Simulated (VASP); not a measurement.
# LuBRh3 (Pm-3m) in VASP: single point with r2SCAN

Aim: the single point of LuBRh3 with r2SCAN.

Program: VASP 6.6.1. These are calculated values, not measurements. Logs are shortened: lines on timing, memory, paths and dates and some standing lists are left out, and cuts for length are marked.

**1. The cell of the first run**

Symmetry: Pm-3m, No. 221, cubic system. The conventional cell has a = 4.168 Å, b = 4.168 Å, c = 4.168 Å, α = 90.00°, β = 90.00°, γ = 90.00°. Rh (site symmetry 4/mmm) has 2 B at 2.08 Å within 2.8 Å. Lu (site symmetry m-3m) has 12 Rh at 2.95 Å and 8 B at 3.61 Å within 3.9 Å. B (site symmetry m-3m) has 6 Rh at 2.08 Å within 2.8 Å.

**2. Single point, r2SCAN**

The input, POSCAR:

```
LuBRh3
1.0
    4.1682900000      0.0000000000      0.0000000000
    0.0000000000      4.1682900000      0.0000000000
    0.0000000000      0.0000000000      4.1682900000
Rh Lu B
3 1 1
Direct
    0.0000000000      0.5000000000      0.5000000000
    0.5000000000      0.0000000000      0.5000000000
    0.5000000000      0.5000000000      0.0000000000
    0.0000000000      0.0000000000      0.0000000000
    0.5000000000      0.5000000000      0.5000000000
```

The input, INCAR.step1:

```
SYSTEM = LuBRh3
PREC = Accurate
ENCUT = 520
ISMEAR = -1
SIGMA = 0.1
LREAL = .False.
LASPH = .True.
NELM = 60
NBANDS = 44
GGA = PE
ALGO = Normal
EDIFF = 1E-4
LWAVE = .True.
LCHARG = .False.
```

The input, INCAR.step2:

```
SYSTEM = LuBRh3
PREC = Accurate
ENCUT = 520
EDIFF = 1E-6
ISMEAR = -1
SIGMA = 0.1
LREAL = .False.
LASPH = .True.
NELM = 60
ALGO = Normal
ISIF = 2
LWAVE = .False.
LCHARG = .False.
METAGGA = R2SCAN
LMIXTAU = .True.
NBANDS = 44
ISTART = 1
```

The input, KPOINTS:

```
regular mesh
0
Gamma
  8 8 8
  0 0 0
```

Potentials or basis: VASP PAW PBE potentials, release 64 (Rh_pv, Lu, B).

Started as:

```sh
cat potpaw_PBE.64/Rh_pv/POTCAR potpaw_PBE.64/Lu/POTCAR potpaw_PBE.64/B/POTCAR > POTCAR
cp INCAR.step1 INCAR
mpirun -np 1 vasp_std > vasp.out
cp INCAR.step2 INCAR
mpirun -np 1 vasp_std > vasp.out
```

OUTCAR:

```text
SYSTEM = LuBRh3
   PREC = Accurate
   ENCUT = 520
   EDIFF = 1E-6
   ISMEAR = -1
   LREAL = .False.
   LASPH = .True.
   NELM = 60
   ISIF = 2
   METAGGA = R2SCAN
   ISTART = 1

 ion  position               nearest neighbor table
   1  0.000  0.500  0.500-   5 2.08   5 2.08   4 2.95   2 2.95   3 2.95   4 2.95   2 2.95   4 2.95
                             4 2.95   2 2.95   3 2.95   3 2.95   3 2.95   2 2.95
   2  0.500  0.000  0.500-   5 2.08   5 2.08   4 2.95   1 2.95   3 2.95   4 2.95   1 2.95   3 2.95
                             3 2.95   3 2.95   1 2.95   4 2.95   4 2.95   1 2.95
   3  0.500  0.500  0.000-   5 2.08   5 2.08   4 2.95   1 2.95   1 2.95   2 2.95   2 2.95   2 2.95
                             4 2.95   2 2.95   1 2.95   4 2.95   1 2.95   4 2.95
   4  0.000  0.000  0.000-   1 2.95   2 2.95   3 2.95   1 2.95   2 2.95   1 2.95   3 2.95   1 2.95
                             2 2.95   3 2.95   2 2.95   3 2.95
   5  0.500  0.500  0.500-   1 2.08   2 2.08   3 2.08   3 2.08   2 2.08   1 2.08

  LATTYP: Found a simple cubic cell.
 ALAT       =     4.1682900000

  Lattice vectors:

 A1 = (   4.1682900000,   0.0000000000,   0.0000000000)
 A2 = (   0.0000000000,   4.1682900000,   0.0000000000)
 A3 = (   0.0000000000,   0.0000000000,   4.1682900000)

Analysis of symmetry for initial positions (statically):
=====================================================================
 Subroutine PRICEL returns:
 Original cell was already a primitive cell.

 Routine SETGRP: Setting up the symmetry group for a
 simple cubic supercell.

 Subroutine GETGRP returns: Found 48 space group operations
 (whereof 48 operations were pure point group operations)
 out of a pool of 48 trial point group operations.

The static configuration has the point symmetry O_h .

Analysis of symmetry for dynamics (positions and initial velocities):
=====================================================================
 Subroutine PRICEL returns:
 Original cell was already a primitive cell.

 Routine SETGRP: Setting up the symmetry group for a
 simple cubic supercell.

 Subroutine GETGRP returns: Found 48 space group operations
 (whereof 48 operations were pure point group operations)
 out of a pool of 48 trial point group operations.

The dynamic configuration has the point symmetry O_h .

 Subroutine INISYM returns: Found 48 space group operations
 (whereof 48 operations are pure point group operations),
 and found     1 'primitive' translations

----------------------------------------------------------------------------------------

                                     Primitive cell

  volume of cell :      72.4225

  direct lattice vectors                    reciprocal lattice vectors
     4.168290000  0.000000000  0.000000000     0.239906532  0.000000000  0.000000000
     0.000000000  4.168290000  0.000000000     0.000000000  0.239906532  0.000000000
     0.000000000  0.000000000  4.168290000     0.000000000  0.000000000  0.239906532

  length of vectors
     4.168290000  4.168290000  4.168290000     0.239906532  0.239906532  0.239906532

  position of ions in fractional coordinates (direct lattice)
     0.000000000  0.500000000  0.500000000
     0.500000000  0.000000000  0.500000000
     0.500000000  0.500000000  0.000000000
     0.000000000  0.000000000  0.000000000
     0.500000000  0.500000000  0.500000000

  ion indices of the primitive-cell ions
   primitive index   ion index
                 1           1
                 2           2
                 3           3
                 4           4
                 5           5

----------------------------------------------------------------------------------------

 KPOINTS: regular mesh

Automatic generation of k-mesh.
 Grid dimensions read from file:
 generate k-points for:    8    8    8

 Generating k-lattice:

  Cartesian coordinates                     Fractional coordinates (reciprocal lattice)
     0.029988317  0.000000000  0.000000000     0.125000000  0.000000000  0.000000000
     0.000000000  0.029988317  0.000000000     0.000000000  0.125000000  0.000000000
     0.000000000  0.000000000  0.029988317     0.000000000  0.000000000  0.125000000

  Length of vectors
     0.029988317  0.029988317  0.029988317

  Shift w.r.t. Gamma in fractional coordinates (k-lattice)
     0.000000000  0.000000000  0.000000000

 Subroutine IBZKPT returns following result:
 ===========================================

 Found     35 irreducible k-points:

 Following reciprocal coordinates:
            Coordinates               Weight
  0.000000  0.000000  0.000000      1.000000
  0.125000  0.000000  0.000000      6.000000
  0.250000  0.000000  0.000000      6.000000
  0.375000  0.000000  0.000000      6.000000
  0.500000  0.000000  0.000000      3.000000
  0.125000  0.125000  0.000000     12.000000
[... 16 lines left out ...]
  0.375000  0.375000  0.125000     24.000000
  0.500000  0.375000  0.125000     24.000000
 [... further k-points ...]
   k-points           NKPTS =     35   k-points in BZ     NKDIM =     35   number of bands    NBANDS=     44
   number of dos      NEDOS =    301   number of ions     NIONS =      5
   total plane-waves  NPLWV =  32768
   dimension x,y,z NGX =    32 NGY =   32 NGZ =   32
   dimension x,y,z NGXF=    64 NGYF=   64 NGZF=   64
   ions per type =               3   1   1
   NGX,Y,Z   is equivalent  to a cutoff of  12.76, 12.76, 12.76 a.u.
   NGXF,Y,Z  is equivalent  to a cutoff of  25.53, 25.53, 25.53 a.u.
 SYSTEM =  LuBRh3
   PREC   = accura    normal or accurate (medium, high low for compatibility)
   ISTART =      1    job   : 0-new  1-cont  2-samecut
   ICHARG =      0    charge: 1-file 2-atom 10-const
   ISPIN  =      1    spin polarized calculation?
   LNONCOLLINEAR =      F non collinear calculations
   LSORBIT =      F    spin-orbit coupling
   LASPH  =      T    aspherical Exc in radial PAW
   ENCUT  =  520.0 eV  38.22 Ry    6.18 a.u.   7.75  7.75  7.75*2*pi/ulx,y,z
   NELM   =     60;   NELMIN=  2; NELMDL=  0     # of ELM steps
   EDIFF  = 0.1E-05   stopping-criterion for ELM
   LREAL  =      F    real-space projection
   EDIFFG = 0.1E-04   stopping-criterion for IOM
   NSW    =      0    number of steps for IOM
   IBRION =     -1    ionic relax: 0-MD 1-quasi-New 2-CG
   NFREE  =      0    steps in history (QN), initial steepest desc. (CG)
   ISIF   =      2    stress and relaxation
   ISYM   =      2    0-nonsym 1-usesym 2-fastsym
   POTIM  = 0.5000    time-step for ionic-motion
   TEBEG  =    0.0;   TEEND  =   0.0 temperature during run
   PSTRESS=    0.0 pullay stress
   NELECT =      73.0000    total number of electrons
   NUPDOWN=      -1.0000    fix difference up-down
   EMIN   =  10.00;   EMAX   =-10.00  energy-range for DOS
   EFERMI =   0.00;   METHOD = LEGACY
   ISMEAR =    -1;   SIGMA  =   0.10  broadening in eV -4-tet -1-fermi 0-gaus
   EFERMI_NEDOS =   21; number of points for ismear=-14 and -15
   IALGO  =     38    algorithm
   IMIX   =      4    mixing-type and parameters
     AMIX     =   0.40;   BMIX     =  1.00
     AMIX_MAG =   1.60;   BMIX_MAG =  1.00
  volume/ion in A,a.u.               =      14.48        97.75
  Fermi-wavevector in a.u.,A,eV,Ry     =   1.641438  3.101868 36.658438  2.694319
  Thomas-Fermi vector in A             =   2.731909
   LORBIT       =      0    0 simple, 1 ext, 2 COOP (PROOUT), +10 PAW based schemes
   METAGGA = R2SCAN    functional components
   LHFCALC =     F    Hartree Fock is set to
   AEXX    =    0.0000 exact exchange contribution
   IVDW    =     0    specifies the selected vdW correction
   LEPSILON=     F    determine dielectric tensor
   LRPA    =     F    only Hartree local field effects (RPA)
 non-spin polarized calculation
  energy-cutoff  :      520.00
  volume of cell :       72.42
 maximum number of plane-waves:      1980
 NGX is ok and might be reduce to    32
   NGX = 15   NGY = 15   NGZ = 15

 number of electron      72.9999994 magnetization

 Free energy of the ion-electron system (eV)
  ---------------------------------------------------
  ext. energy  EPLUGINS =         0.00000000
  ---------------------------------------------------
  free energy    TOTEN  =      -122.13471870 eV

  energy without entropy =     -122.03590758  energy(sigma->0) =     -122.08531314

 E-fermi :   7.8189     XC(G=0): -14.1020

 val. band max:        7.7679312135   @ k =   0.5000   0.2500   0.2500
 cond. band min:       7.8284610154   @ k =   0.3750   0.3750   0.2500
 fundamental gap:      0.0605298019
 Fermi energy:         7.8188877913

 k-point     1 :       0.0000    0.0000    0.0000
  band No.  band energies     occupation
      1     -49.2737      2.00000
      2     -40.0689      2.00000
      3     -40.0689      2.00000
      4     -40.0689      2.00000
      5     -39.5590      2.00000
      6     -39.5590      2.00000
[... 36 lines left out ...]
     43      14.5365      0.00000
     44      14.5365      0.00000

 k-point     2 :       0.1250    0.0000    0.0000
  band No.  band energies     occupation
      1     -49.2738      2.00000
      2     -40.0670      2.00000
      3     -40.0670      2.00000
      4     -40.0652      2.00000
      5     -39.5627      2.00000
      6     -39.5597      2.00000
[... 36 lines left out ...]
     43      13.7745      0.00000
     44      14.4903      0.00000

 k-point     3 :       0.2500    0.0000    0.0000
  band No.  band energies     occupation
      1     -49.2738      2.00000
      2     -40.0625      2.00000
      3     -40.0625      2.00000
      4     -40.0562      2.00000
      5     -39.5718      2.00000
      6     -39.5625      2.00000
[... 36 lines left out ...]
     43      12.8100      0.00000
     44      14.3877      0.00000

 k-point     4 :       0.3750    0.0000    0.0000
  band No.  band energies     occupation
      1     -49.2738      2.00000
      2     -40.0579      2.00000
      3     -40.0579      2.00000
      4     -40.0467      2.00000
      5     -39.5814      2.00000
      6     -39.5664      2.00000
[... 882 lines left out ...]
     43      13.1054      0.00000
     44      13.3337      0.00000

 k-point    23 :       0.3750    0.3750    0.1250
  band No.  band energies     occupation
      1     -49.2732      2.00000
      2     -40.1573      2.00000
      3     -40.0220      2.00000
      4     -39.9552      2.00000
      5     -39.6471      2.00000
      6     -39.6005      2.00000
[... 36 lines left out ...]
     43      13.3679      0.00000
     44      13.6412      0.00000

 k-point    24 :       0.5000    0.3750    0.1250
  band No.  band energies     occupation
      1     -49.2731      2.00000
      2     -40.1638      2.00000
      3     -40.0201      2.00000
      4     -39.9463      2.00000
      5     -39.6537      2.00000
      6     -39.6048      2.00000
[... 36 lines left out ...]
     43      13.2480      0.00000
     44      13.7173      0.00000

 [... further k-points ...]

------------------------ aborting loop because EDIFF is reached ----------------------------------------

  FORCE on cell =-STRESS in cart. coord.  units (eV):
  Direction    XX          YY          ZZ          XY          YZ          ZX
  --------------------------------------------------------------------------------------
  -------------------------------------------------------------------------------------
  Total       -1.3008039     -1.3008039     -1.3008039      0.0000000      0.0000000     -0.0000000
  in kB      -28.7772065    -28.7772065    -28.7772065      0.0000000      0.0000000     -0.0000000
  external PRESSURE =     -28.7772065 kB  Pullay stress =       0.0000000 kB

 VOLUME and BASIS-vectors are now :
 -----------------------------------------------------------------------------
  energy-cutoff  :      520.00
  volume of cell :       72.42
      direct lattice vectors                 reciprocal lattice vectors
     4.168290000  0.000000000  0.000000000     0.239906532  0.000000000  0.000000000
     0.000000000  4.168290000  0.000000000     0.000000000  0.239906532  0.000000000
     0.000000000  0.000000000  4.168290000     0.000000000  0.000000000  0.239906532

 POSITION                                       TOTAL-FORCE (eV/Angst)
 -----------------------------------------------------------------------------------
      0.00000      2.08414      2.08414         0.000000      0.000000      0.000000
      2.08414      0.00000      2.08414         0.000000      0.000000      0.000000
      2.08414      2.08414      0.00000         0.000000      0.000000      0.000000
      0.00000      0.00000      0.00000         0.000000      0.000000      0.000000
      2.08414      2.08414      2.08414         0.000000      0.000000      0.000000
 -----------------------------------------------------------------------------------
    total drift:                                0.000000     -0.000000     -0.000000

  FREE ENERGIE OF THE ION-ELECTRON SYSTEM (eV)
  ---------------------------------------------------
  free  energy   TOTEN  =      -122.1347187038 eV

  energy  without entropy=     -122.0359075767  energy(sigma->0) =     -122.08531314
```

Wall time 11 min (1 thread of AMD EPYC 7R43 (Zen 3), shared host); peak memory 0.22 GiB.

What came out:

```yaml
Free_energy: -122.1347 eV
Pressure: -2.9 GPa
Band_gap_on_the_k_mesh: zero (an odd number of electrons rules out a gap without spin polarisation)
```

Caveat: the PAW data sets were made with another functional, which shifts forces and pressure a little; spin-orbit coupling is left out, which moves the levels of the heavy elements.
